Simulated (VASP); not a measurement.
# LaMgCu2 (P6_3/mmc) in VASP: a series of runs

LaMgCu2 is run at these levels: r2SCAN; tasks: single point.

All numbers are computed with VASP 6.6.1; they aren't measurements. Logs are shortened: lines on timing, memory, paths and dates and some standing lists are left out, and cuts for length are marked.

## Step 1: The cell of the first run

It takes space group P6_3/mmc (No. 194, hexagonal). The conventional cell has a = 4.534 Å, b = 4.534 Å, c = 9.411 Å, α = 90.00°, β = 90.00°, γ = 120.00°. Cu (site symmetry 3m) has 3 Mg at 2.67 Å and 4 Cu at 2.83 to 3.63 Å and 4 La at 2.89 to 3.19 Å within 3.7 Å. Within 3.8 Å of La (site symmetry -6m2) lie 8 Cu at 2.89 to 3.19 Å and 6 Mg at 3.52 Å. Mg (site symmetry -3m) has 6 Cu at 2.67 Å and 6 La at 3.52 Å within 3.6 Å.

## Step 2: Single point, r2SCAN

Contents of POSCAR:

```
LaMgCu2
1.0
    4.5336297561      0.0000000000      0.0000000000
   -2.2668148781      3.9262385402      0.0000000000
    0.0000000000      0.0000000000      9.4111051480
Cu La Mg
4 2 2
Direct
    0.3333333333      0.6666666667      0.5571666395
    0.6666666667      0.3333333333      0.0571666395
    0.6666666667      0.3333333333      0.4428333605
    0.3333333333      0.6666666667      0.9428333605
    0.6666666667      0.3333333333      0.7500000000
    0.3333333333      0.6666666667      0.2500000000
    0.0000000000      0.0000000000      0.5000000000
    0.0000000000      0.0000000000      0.0000000000
```

Contents of INCAR.step1:

```
PREC = Accurate
ENCUT = 660
ISMEAR = 0
SIGMA = 0.05
LREAL = False
LASPH = True
NELM = 200
NBANDS = 45
GGA = PE
ALGO = Normal
EDIFF = 1E-5
LWAVE = True
LCHARG = False
GGA_COMPAT = False
LMAXMIX = 6
```

Contents of INCAR.step2:

```
PREC = Accurate
ENCUT = 660
EDIFF = 1E-6
ISMEAR = 0
SIGMA = 0.05
LREAL = False
LASPH = True
NELM = 200
ALGO = Normal
ISIF = 2
LWAVE = False
LCHARG = False
METAGGA = R2SCAN
LMIXTAU = True
NBANDS = 45
ISTART = 1
GGA_COMPAT = False
LMAXMIX = 6
```

Contents of KPOINTS:

```
Automatic mesh
0
Gamma
  11 11 5
```

Potentials or basis: VASP PAW PBE potentials, release 64 (Cu, La, Mg).

Launch:

```
$ cat potpaw_PBE.64/Cu/POTCAR potpaw_PBE.64/La/POTCAR potpaw_PBE.64/Mg/POTCAR > POTCAR
$ cp INCAR.step1 INCAR
$ mpirun -np 1 vasp_std > vasp.out
$ cp INCAR.step2 INCAR
$ mpirun -np 1 vasp_std > vasp.out
```

OUTCAR:

```text
PREC = Accurate
   ENCUT = 660
   EDIFF = 1E-6
   ISMEAR = 0
   LREAL = False
   LASPH = True
   NELM = 200
   ISIF = 2
   METAGGA = R2SCAN
   ISTART = 1

 ion  position               nearest neighbor table
   1  0.333  0.667  0.557-   7 2.67   7 2.67   7 2.67   6 2.89   5 3.19   5 3.19   5 3.19
   2  0.667  0.333  0.057-   8 2.67   8 2.67   8 2.67   5 2.89   6 3.19   6 3.19   6 3.19
   3  0.667  0.333  0.443-   7 2.67   7 2.67   7 2.67   5 2.89   6 3.19   6 3.19   6 3.19
   4  0.333  0.667  0.943-   8 2.67   8 2.67   8 2.67   6 2.89   5 3.19   5 3.19   5 3.19
   5  0.667  0.333  0.750-   2 2.89   3 2.89   1 3.19   4 3.19   1 3.19   4 3.19   1 3.19   4 3.19
                             7 3.52   8 3.52   7 3.52   8 3.52   7 3.52   8 3.52
   6  0.333  0.667  0.250-   1 2.89   4 2.89   2 3.19   3 3.19   2 3.19   3 3.19   3 3.19   2 3.19
                             7 3.52   8 3.52   7 3.52   8 3.52   7 3.52   8 3.52
   7  0.000  0.000  0.500-   1 2.67   3 2.67   3 2.67   1 2.67   3 2.67   1 2.67   5 3.52   6 3.52
                             5 3.52   6 3.52   6 3.52   5 3.52
   8  0.000  0.000  0.000-   2 2.67   4 2.67   2 2.67   4 2.67   2 2.67   4 2.67   5 3.52   6 3.52
                             5 3.52   6 3.52   6 3.52   5 3.52

  LATTYP: Found a hexagonal cell.
 ALAT       =     4.5336297561
 C/A-ratio  =     2.0758433428

  Lattice vectors:

 A1 = (   4.5336297561,   0.0000000000,   0.0000000000)
 A2 = (  -2.2668148781,   3.9262385402,   0.0000000000)
 A3 = (   0.0000000000,   0.0000000000,   9.4111051480)

Analysis of symmetry for initial positions (statically):
=====================================================================
 Subroutine PRICEL returns:
 Original cell was already a primitive cell.

 Routine SETGRP: Setting up the symmetry group for a
 hexagonal supercell.

 Subroutine GETGRP returns: Found 24 space group operations
 (whereof 12 operations were pure point group operations)
 out of a pool of 24 trial point group operations.

The static configuration has the point symmetry D_3d.
 The point group associated with its full space group is D_6h.

Analysis of symmetry for dynamics (positions and initial velocities):
=====================================================================
 Subroutine PRICEL returns:
 Original cell was already a primitive cell.

 Routine SETGRP: Setting up the symmetry group for a
 hexagonal supercell.

 Subroutine GETGRP returns: Found 24 space group operations
 (whereof 12 operations were pure point group operations)
 out of a pool of 24 trial point group operations.

[... 120 lines left out ...]
   ISYM   =      2    0-nonsym 1-usesym 2-fastsym
   POTIM  = 0.5000    time-step for ionic-motion
   TEBEG  =    0.0;   TEEND  =   0.0 temperature during run
   PSTRESS=    0.0 pullay stress
   NELECT =      70.0000    total number of electrons
   NUPDOWN=      -1.0000    fix difference up-down
   EMIN   =  10.00;   EMAX   =-10.00  energy-range for DOS
   EFERMI =   0.00;   METHOD = LEGACY
   ISMEAR =     0;   SIGMA  =   0.05  broadening in eV -4-tet -1-fermi 0-gaus
   EFERMI_NEDOS =   21; number of points for ismear=-14 and -15
   IALGO  =     38    algorithm
   IMIX   =      4    mixing-type and parameters
     AMIX     =   0.40;   BMIX     =  1.00
     AMIX_MAG =   1.60;   BMIX_MAG =  1.00
  volume/ion in A,a.u.               =      20.94       141.31
  Fermi-wavevector in a.u.,A,eV,Ry     =   1.223920  2.312874 20.381260  1.497980
  Thomas-Fermi vector in A             =   2.359013
   LORBIT       =      0    0 simple, 1 ext, 2 COOP (PROOUT), +10 PAW based schemes
   METAGGA = R2SCAN    functional components
   LHFCALC =     F    Hartree Fock is set to
   AEXX    =    0.0000 exact exchange contribution
   IVDW    =     0    specifies the selected vdW correction
   LEPSILON=     F    determine dielectric tensor
   LRPA    =     F    only Hartree local field effects (RPA)
 non-spin polarized calculation
 Gauss-broadening in eV      SIGMA  =   0.05
  energy-cutoff  :      660.00
  volume of cell :      167.52
 maximum number of plane-waves:      6501
 NGX is ok and might be reduce to    40
   NGX = 19   NGY = 19   NGZ = 39

 number of electron      69.9999992 magnetization

 Free energy of the ion-electron system (eV)
  ---------------------------------------------------
  ext. energy  EPLUGINS =         0.00000000
  ---------------------------------------------------
  free energy    TOTEN  =      -112.35964662 eV

  energy without entropy =     -112.35292271  energy(sigma->0) =     -112.35628467

 E-fermi :   6.1812     XC(G=0): -10.8761

 val. band max:        6.1808977077   @ k =   0.4545   0.0909   0.2000
 cond. band min:       6.1961443496   @ k =   0.3636   0.1818   0.4000
 fundamental gap:      0.0152466419
 Fermi energy:         6.1812470936

 k-point     1 :       0.0000    0.0000    0.0000
  band No.  band energies     occupation
      1     -27.6611      2.00000
      2     -27.6577      2.00000
      3     -11.1738      2.00000
      4     -11.0608      2.00000
      5     -10.8549      2.00000
      6     -10.8549      2.00000
[... 1141 lines left out ...]
     44       8.5606      0.00000
     45       8.6091      0.00000

 [... further k-points ...]

------------------------ aborting loop because EDIFF is reached ----------------------------------------

  FORCE on cell =-STRESS in cart. coord.  units (eV):
  Direction    XX          YY          ZZ          XY          YZ          ZX
  --------------------------------------------------------------------------------------
  -------------------------------------------------------------------------------------
  Total        0.0933711      0.0933711     -0.5824385     -0.0000000     -0.0000000     -0.0000000
  in kB        0.8930173      0.8930173     -5.5705398     -0.0000000     -0.0000000     -0.0000000
  external PRESSURE =      -1.2615017 kB  Pullay stress =       0.0000000 kB

 VOLUME and BASIS-vectors are now :
 -----------------------------------------------------------------------------
  energy-cutoff  :      660.00
  volume of cell :      167.52
      direct lattice vectors                 reciprocal lattice vectors
     4.533629756  0.000000000  0.000000000     0.220573813  0.127348350  0.000000000
    -2.266814878  3.926238540  0.000000000     0.000000000  0.254696700  0.000000000
     0.000000000  0.000000000  9.411105148     0.000000000  0.000000000  0.106257446

 POSITION                                       TOTAL-FORCE (eV/Angst)
 -----------------------------------------------------------------------------------
     -0.00000      2.61749      5.24355        -0.000000      0.000000      0.010205
      2.26681      1.30875      0.53800         0.000000     -0.000000      0.010205
      2.26681      1.30875      4.16755         0.000000     -0.000000     -0.010205
     -0.00000      2.61749      8.87310        -0.000000      0.000000     -0.010205
      2.26681      1.30875      7.05833         0.000000     -0.000000      0.000000
     -0.00000      2.61749      2.35278         0.000000      0.000000      0.000000
      0.00000      0.00000      4.70555        -0.000000      0.000000      0.000000
      0.00000      0.00000      0.00000        -0.000000      0.000000      0.000000
 -----------------------------------------------------------------------------------
    total drift:                               -0.000000      0.000000     -0.000000

  FREE ENERGIE OF THE ION-ELECTRON SYSTEM (eV)
  ---------------------------------------------------
  free  energy   TOTEN  =      -112.3596466229 eV

  energy  without entropy=     -112.3529227149  energy(sigma->0) =     -112.35628467
```

OUTCAR.step1:

```text
PREC = Accurate
   ENCUT = 660
   ISMEAR = 0
   LREAL = False
   LASPH = True
[... 1403 lines left out ...]
      2.26681      1.30875      7.05833         0.000000     -0.000000     -0.000000
     -0.00000      2.61749      2.35278         0.000000      0.000000     -0.000000
      0.00000      0.00000      4.70555        -0.000000      0.000000     -0.000000
      0.00000      0.00000      0.00000        -0.000000      0.000000     -0.000000
 -----------------------------------------------------------------------------------
    total drift:                               -0.000000      0.000000     -0.000000

  FREE ENERGIE OF THE ION-ELECTRON SYSTEM (eV)
  ---------------------------------------------------
  free  energy   TOTEN  =       -29.1737616745 eV

  energy  without entropy=      -29.1666727547  energy(sigma->0) =      -29.17021721
```

OSZICAR.step1:

```text
N       E                     dE             d eps       ncg     rms          rms(c)
DAV:   1     0.703439135393E+03    0.70344E+03   -0.31070E+04  4336   0.272E+03
DAV:   2     0.127578223405E+03   -0.57586E+03   -0.54769E+03  5128   0.436E+02
DAV:   3    -0.695335482201E+01   -0.13453E+03   -0.12631E+03  5759   0.249E+02
DAV:   4    -0.329514791104E+02   -0.25998E+02   -0.24804E+02  8007   0.870E+01
DAV:   5    -0.359086548513E+02   -0.29572E+01   -0.28761E+01  7846   0.359E+01    0.282E+01
DAV:   6    -0.419909347288E+02   -0.60823E+01   -0.34184E+02  6274   0.285E+02    0.238E+01
DAV:   7    -0.308786268179E+02    0.11112E+02   -0.11179E+02  5704   0.120E+02    0.783E+00
DAV:   8    -0.300548398993E+02    0.82379E+00   -0.10597E+01  7927   0.281E+01    0.537E+00
DAV:   9    -0.290995334451E+02    0.95531E+00   -0.54407E+00  7552   0.249E+01    0.137E+00
DAV:  10    -0.292820202789E+02   -0.18249E+00   -0.16168E+00  8408   0.830E+00    0.235E+00
DAV:  11    -0.291715335357E+02    0.11049E+00   -0.55649E-01  8175   0.843E+00    0.564E-01
DAV:  12    -0.291754092179E+02   -0.38757E-02   -0.62606E-02  7416   0.178E+00    0.359E-01
DAV:  13    -0.291747312544E+02    0.67796E-03   -0.38663E-02  7987   0.238E+00    0.226E-01
DAV:  14    -0.291737264205E+02    0.10048E-02   -0.88434E-03  8040   0.121E+00    0.448E-02
DAV:  15    -0.291738052620E+02   -0.78842E-04   -0.13685E-03  8104   0.274E-01    0.503E-02
DAV:  16    -0.291737596808E+02    0.45581E-04   -0.28462E-04  7200   0.221E-01    0.896E-03
DAV:  17    -0.291737616745E+02   -0.19937E-05   -0.26004E-05  4480   0.445E-02
   1 F= -.29173762E+02 E0= -.29170217E+02  d E =-.708892E-02
```

It took 32 min on 1 thread of AMD EPYC 9R45 (Zen 5), shared host; peak memory 0.7 GiB.

Results:

| Quantity | Value |
| --- | --- |
| Free energy | -112.3596 eV |
| Pressure | -0.1 GPa |
| Largest force | 0.010 eV/Å |
| Band gap on the k mesh | zero (bands 35 and 36 overlap by 1.05 eV) |

Forces on the atoms (eV/Å):
```
Cu   0.000  0.000  0.010
Cu   0.000  0.000  0.010
Cu   0.000  0.000 -0.010
Cu   0.000  0.000 -0.010
La   0.000  0.000  0.000
La   0.000  0.000  0.000
Mg   0.000  0.000  0.000
Mg   0.000  0.000  0.000
```

Stress tensor (GPa, compression positive):
```
 0.09  0.00  0.00
 0.00  0.09  0.00
 0.00  0.00 -0.56
```

Caveat: the PAW data sets were made with another functional, which shifts forces and pressure a little; spin-orbit coupling is left out, which moves the levels of the heavy elements.

(Part 1 of 2 ends here.)
